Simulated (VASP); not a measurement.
# NbRh (P4/mmm) in VASP: relaxation of shape and atoms at fixed volume with r2SCAN

Aim: the relaxation of shape and atoms at fixed volume of NbRh with r2SCAN.

Everything below comes from runs of VASP 6.6.1. Logs are shortened: lines on timing, memory, paths and dates and some standing lists are left out, and cuts for length are marked.

### Step 1. The cell of the first run

It takes space group P4/mmm (No. 123, tetragonal). The conventional cell has a = 2.820 Å, b = 2.820 Å, c = 3.812 Å, α = 90.00°, β = 90.00°, γ = 90.00°. Within 3.6 Å of Nb (site symmetry 4/mmm) lie 8 Rh at 2.76 Å and 4 Nb at 2.82 Å. Rh (site symmetry 4/mmm) has 8 Nb at 2.76 Å and 4 Rh at 2.82 Å within 3.6 Å.

### Step 2. Relaxation of shape and atoms at fixed volume, r2SCAN (15.16 Å³/atom)

POSCAR

```
NbRh
1.0
    2.8203423567      0.0000000000      0.0000000000
    0.0000000000      2.8203423567      0.0000000000
    0.0000000000      0.0000000000      3.8118742372
Nb Rh
1 1
Direct
    0.0000000000      0.0000000000      0.0000000000
    0.5000000000      0.5000000000      0.5000000000
```

INCAR.step1

```
SYSTEM = NbRh
PREC = Accurate ; ENCUT = 600
ISMEAR = 0 ; SIGMA = 0.1
LREAL = .FALSE. ; LASPH = .TRUE.
NELM = 80 ; GGA = PE
ALGO = Normal ; EDIFF = 1E-4
LWAVE = .TRUE. ; LCHARG = .FALSE.
```

INCAR.step2

```
SYSTEM = NbRh
PREC = Accurate ; ENCUT = 600
EDIFF = 1E-7 ; ISMEAR = 0
SIGMA = 0.1 ; LREAL = .FALSE.
LASPH = .TRUE. ; NELM = 80
ALGO = Normal ; ISIF = 4
LWAVE = .FALSE. ; LCHARG = .FALSE.
METAGGA = R2SCAN ; LMIXTAU = .TRUE.
IBRION = 2 ; NSW = 50
EDIFFG = -0.01 ; ISTART = 1
```

KPOINTS

```
Automatic mesh
0
G
  14 14 12
  0 0 0
```

Potentials or basis: VASP PAW PBE potentials, release 64 (Nb_sv, Rh_pv).

Command:

```bash
$ cat potpaw_PBE.64/Nb_sv/POTCAR potpaw_PBE.64/Rh_pv/POTCAR > POTCAR
$ cp INCAR.step1 INCAR
$ mpirun -np 1 vasp_std > vasp.out
$ cp INCAR.step2 INCAR
$ mpirun -np 1 vasp_std > vasp.out
```

OUTCAR:

```text
SYSTEM = NbRh
   PREC = Accurate
   ENCUT = 600
   EDIFF = 1E-7
   ISMEAR = 0
   LREAL = .FALSE.
   LASPH = .TRUE.
   NELM = 80
   ISIF = 4
   METAGGA = R2SCAN
   IBRION = 2
   NSW = 50
   EDIFFG = -0.01
   ISTART = 1

 ion  position               nearest neighbor table
   1  0.000  0.000  0.000-   2 2.76   2 2.76   2 2.76   2 2.76   2 2.76   2 2.76   2 2.76   2 2.76

   2  0.500  0.500  0.500-   1 2.76   1 2.76   1 2.76   1 2.76   1 2.76   1 2.76   1 2.76   1 2.76

  LATTYP: Found a simple tetragonal cell.
 ALAT       =     2.8203423567
 C/A-ratio  =     1.3515643688

  Lattice vectors:

 A1 = (   2.8203423567,   0.0000000000,   0.0000000000)
 A2 = (   0.0000000000,   2.8203423567,   0.0000000000)
 A3 = (   0.0000000000,   0.0000000000,   3.8118742372)

Analysis of symmetry for initial positions (statically):
=====================================================================
 Subroutine PRICEL returns:
 Original cell was already a primitive cell.

 Routine SETGRP: Setting up the symmetry group for a
 simple tetragonal supercell.

 Subroutine GETGRP returns: Found 16 space group operations
 (whereof 16 operations were pure point group operations)
 out of a pool of 16 trial point group operations.

The static configuration has the point symmetry D_4h.

Analysis of symmetry for dynamics (positions and initial velocities):
=====================================================================
 Subroutine PRICEL returns:
 Original cell was already a primitive cell.

 Routine SETGRP: Setting up the symmetry group for a
 simple tetragonal supercell.

 Subroutine GETGRP returns: Found 16 space group operations
 (whereof 16 operations were pure point group operations)
 out of a pool of 16 trial point group operations.

The dynamic configuration has the point symmetry D_4h.

 Subroutine INISYM returns: Found 16 space group operations
 (whereof 16 operations are pure point group operations),
 and found     1 'primitive' translations

----------------------------------------------------------------------------------------

                                     Primitive cell

  volume of cell :      30.3209

  direct lattice vectors                    reciprocal lattice vectors
     2.820342357  0.000000000  0.000000000     0.354566884  0.000000000  0.000000000
     0.000000000  2.820342357  0.000000000     0.000000000  0.354566884  0.000000000
     0.000000000  0.000000000  3.811874237     0.000000000  0.000000000  0.262338141

  length of vectors
     2.820342357  2.820342357  3.811874237     0.354566884  0.354566884  0.262338141

  position of ions in fractional coordinates (direct lattice)
     0.000000000  0.000000000  0.000000000
     0.500000000  0.500000000  0.500000000

  ion indices of the primitive-cell ions
   primitive index   ion index
                 1           1
                 2           2

----------------------------------------------------------------------------------------

 KPOINTS: Automatic mesh

Automatic generation of k-mesh.
 Grid dimensions read from file:
 generate k-points for:   14   14   12

 Generating k-lattice:

  Cartesian coordinates                     Fractional coordinates (reciprocal lattice)
     0.025326206  0.000000000  0.000000000     0.071428571  0.000000000  0.000000000
     0.000000000  0.025326206  0.000000000     0.000000000  0.071428571  0.000000000
     0.000000000  0.000000000  0.021861512     0.000000000  0.000000000  0.083333333

  Length of vectors
     0.025326206  0.025326206  0.021861512
[... 46 lines left out ...]
   ISTART =      1    job   : 0-new  1-cont  2-samecut
   ICHARG =      0    charge: 1-file 2-atom 10-const
   ISPIN  =      1    spin polarized calculation?
   LNONCOLLINEAR =      F non collinear calculations
   LSORBIT =      F    spin-orbit coupling
   LASPH  =      T    aspherical Exc in radial PAW
   ENCUT  =  600.0 eV  44.10 Ry    6.64 a.u.   5.63  5.63  7.61*2*pi/ulx,y,z
   NELM   =     80;   NELMIN=  2; NELMDL=  0     # of ELM steps
   EDIFF  = 0.1E-06   stopping-criterion for ELM
   LREAL  =      F    real-space projection
   EDIFFG = -.1E-01   stopping-criterion for IOM
   NSW    =     50    number of steps for IOM
   IBRION =      2    ionic relax: 0-MD 1-quasi-New 2-CG
   NFREE  =      1    steps in history (QN), initial steepest desc. (CG)
   ISIF   =      4    stress and relaxation
   ISYM   =      2    0-nonsym 1-usesym 2-fastsym
   POTIM  = 0.5000    time-step for ionic-motion
   TEBEG  =    0.0;   TEEND  =   0.0 temperature during run
   PSTRESS=    0.0 pullay stress
   NELECT =      28.0000    total number of electrons
   NUPDOWN=      -1.0000    fix difference up-down
   EMIN   =  10.00;   EMAX   =-10.00  energy-range for DOS
   EFERMI =   0.00;   METHOD = LEGACY
   ISMEAR =     0;   SIGMA  =   0.10  broadening in eV -4-tet -1-fermi 0-gaus
   EFERMI_NEDOS =   21; number of points for ismear=-14 and -15
   IALGO  =     38    algorithm
   IMIX   =      4    mixing-type and parameters
     AMIX     =   0.40;   BMIX     =  1.00
     AMIX_MAG =   1.60;   BMIX_MAG =  1.00
  volume/ion in A,a.u.               =      15.16       102.31
  Fermi-wavevector in a.u.,A,eV,Ry     =   1.594215  3.012629 34.579479  2.541520
  Thomas-Fermi vector in A             =   2.692324
   LORBIT       =      0    0 simple, 1 ext, 2 COOP (PROOUT), +10 PAW based schemes
   METAGGA = R2SCAN    functional components
   LHFCALC =     F    Hartree Fock is set to
   AEXX    =    0.0000 exact exchange contribution
   IVDW    =     0    specifies the selected vdW correction
   LEPSILON=     F    determine dielectric tensor
   LRPA    =     F    only Hartree local field effects (RPA)
 conjugate gradient relaxation of ions
 non-spin polarized calculation
 Gauss-broadening in eV      SIGMA  =   0.10
  energy-cutoff  :      600.00
  volume of cell :       30.32
 maximum number of plane-waves:      1031
 NGX is ok and might be reduce to    24
   NGX = 11   NGY = 11   NGZ = 15

--------------------------------------- Ionic step        1  -------------------------------------------

 number of electron      27.9999995 magnetization

 Free energy of the ion-electron system (eV)
  ---------------------------------------------------
  ext. energy  EPLUGINS =         0.00000000
  ---------------------------------------------------
  free energy    TOTEN  =       -49.86725920 eV

  energy without entropy =      -49.85904866  energy(sigma->0) =      -49.86315393

------------------------ aborting loop because EDIFF is reached ----------------------------------------

  FORCE on cell =-STRESS in cart. coord.  units (eV):
  Direction    XX          YY          ZZ          XY          YZ          ZX
  --------------------------------------------------------------------------------------
  -------------------------------------------------------------------------------------
  Total        1.4738409      1.4738409      1.5814221      0.0000000     -0.0000000     -0.0000000
  in kB       77.8787463     77.8787463     83.5634139      0.0000000     -0.0000000     -0.0000000
  external PRESSURE =      79.7736355 kB  Pullay stress =       0.0000000 kB

 VOLUME and BASIS-vectors are now :
 -----------------------------------------------------------------------------
  energy-cutoff  :      600.00
  volume of cell :       30.32
      direct lattice vectors                 reciprocal lattice vectors
     2.820342357  0.000000000  0.000000000     0.354566884  0.000000000  0.000000000
     0.000000000  2.820342357  0.000000000     0.000000000  0.354566884  0.000000000
     0.000000000  0.000000000  3.811874237     0.000000000  0.000000000  0.262338141

 POSITION                                       TOTAL-FORCE (eV/Angst)
 -----------------------------------------------------------------------------------
      0.00000      0.00000      0.00000         0.000000      0.000000      0.000000
      1.41017      1.41017      1.90594         0.000000      0.000000      0.000000
 -----------------------------------------------------------------------------------
    total drift:                                0.000000      0.000000     -0.000000

  FREE ENERGIE OF THE ION-ELECTRON SYSTEM (eV)
  ---------------------------------------------------
  free  energy   TOTEN  =       -49.8672591992 eV

  energy  without entropy=      -49.8590486635  energy(sigma->0) =      -49.86315393

--------------------------------------- Ionic step        2  -------------------------------------------

 number of electron      27.9999996 magnetization

 Free energy of the ion-electron system (eV)
  ---------------------------------------------------
  ext. energy  EPLUGINS =         0.00000000
  ---------------------------------------------------
  free energy    TOTEN  =       -49.86737268 eV

  energy without entropy =      -49.85911963  energy(sigma->0) =      -49.86324615

 E-fermi :  12.3022     XC(G=0): -14.6360

 val. band max:       12.3004248272   @ k =   0.2857   0.2857   0.2500
 cond. band min:      12.3034423529   @ k =   0.5000   0.2857   0.1667
 fundamental gap:      0.0030175257
 Fermi energy:        12.3022308522

 k-point     1 :       0.0000    0.0000    0.0000
  band No.  band energies     occupation
      1     -44.4234      2.00000
      2     -35.6781      2.00000
      3     -35.4291      2.00000
      4     -35.4291      2.00000
      5     -19.7811      2.00000
      6     -19.1749      2.00000
[... 481 lines left out ...]
      5     -20.0548      2.00000
      6     -19.6576      2.00000
[... 10 lines left out ...]
     17      15.2315      0.00000
     18      16.0007      0.00000

 [... further k-points ...]
[... 5 lines left out ...]
  --------------------------------------------------------------------------------------
  -------------------------------------------------------------------------------------
  Total        1.4942958      1.4942958      1.5185699      0.0000000     -0.0000000      0.0000000
  in kB       78.9596005     78.9596005     80.2422581      0.0000000     -0.0000000      0.0000000
  external PRESSURE =      79.3871531 kB  Pullay stress =       0.0000000 kB

 VOLUME and BASIS-vectors are now :
 -----------------------------------------------------------------------------
  energy-cutoff  :      600.00
  volume of cell :       30.32
      direct lattice vectors                 reciprocal lattice vectors
     2.817904865  0.000000000 -0.000000000     0.354873584  0.000000000  0.000000000
     0.000000000  2.817904865  0.000000000     0.000000000  0.354873584  0.000000000
     0.000000000 -0.000000000  3.818471643     0.000000000 -0.000000000  0.261884883

 POSITION                                       TOTAL-FORCE (eV/Angst)
 -----------------------------------------------------------------------------------
      0.00000      0.00000      0.00000         0.000000     -0.000000      0.000000
      1.40895      1.40895      1.90924         0.000000      0.000000      0.000000
 -----------------------------------------------------------------------------------
    total drift:                                0.000000      0.000000     -0.000000

  FREE ENERGIE OF THE ION-ELECTRON SYSTEM (eV)
  ---------------------------------------------------
  free  energy   TOTEN  =       -49.8673726810 eV

  energy  without entropy=      -49.8591196277  energy(sigma->0) =      -49.86324615

 reached required accuracy - stopping structural energy minimisation
```

It took 18 min on 1 thread of Oxide Virtual Turin-like, shared host; peak memory 0.27 GiB.

Results:

- Free energy: -49.8674 eV
- Energy gained by relaxing: 0.1 meV/atom
- Ionic steps: 2
- Pressure after relaxing: 7.9 GPa
- Band gap on the k mesh: zero (bands 14 and 15 overlap by 5.06 eV)

Stress tensor (GPa, compression positive):
```
7.90 0.00 0.00
0.00 7.90 0.00
0.00 0.00 8.02
```

The path:
```
step  energy change (eV)  largest force (eV/Å)  pressure (GPa)  volume (Å³)
   1              0.0000                0.0000            7.98        30.32
   2             -0.0001                0.0000            7.94        30.32
```

Final structure:
```xyz
2
Lattice="2.8179 0.0000 0.0000 0.0000 2.8179 0.0000 0.0000 0.0000 3.8185" Properties=species:S:1:pos:R:3 pbc="T T T"
Nb    0.0000    0.0000    0.0000
Rh    1.4090    1.4090    1.9092
```

Levels at points of the mesh, in eV from the Fermi level:
```tsv
k point	band 11	band 12	band 13	band 14	band 15	band 16	band 17	band 18
(0.00, 0.00, 0.00)	-2.42	-2.42	-1.11	-0.74	1.26	4.41	4.41	4.57
(0.50, 0.00, 0.00)	-3.12	-1.98	-1.77	-1.51	-1.42	1.46	2.86	3.04
(0.50, 0.50, 0.00)	-5.31	0.69	1.53	3.62	3.62	3.85	3.85	4.17
(0.00, 0.00, 0.50)	-2.74	-1.67	-1.66	-1.66	-0.59	1.40	2.12	2.12
(0.50, 0.00, 0.50)	-2.63	-2.50	-0.51	1.08	1.18	1.64	3.43	4.38
(0.50, 0.50, 0.50)	-3.46	-2.05	-2.05	-1.43	0.70	3.00	6.39	9.37
```

Caveat: the PAW data sets were made with another functional, which shifts forces and pressure a little.
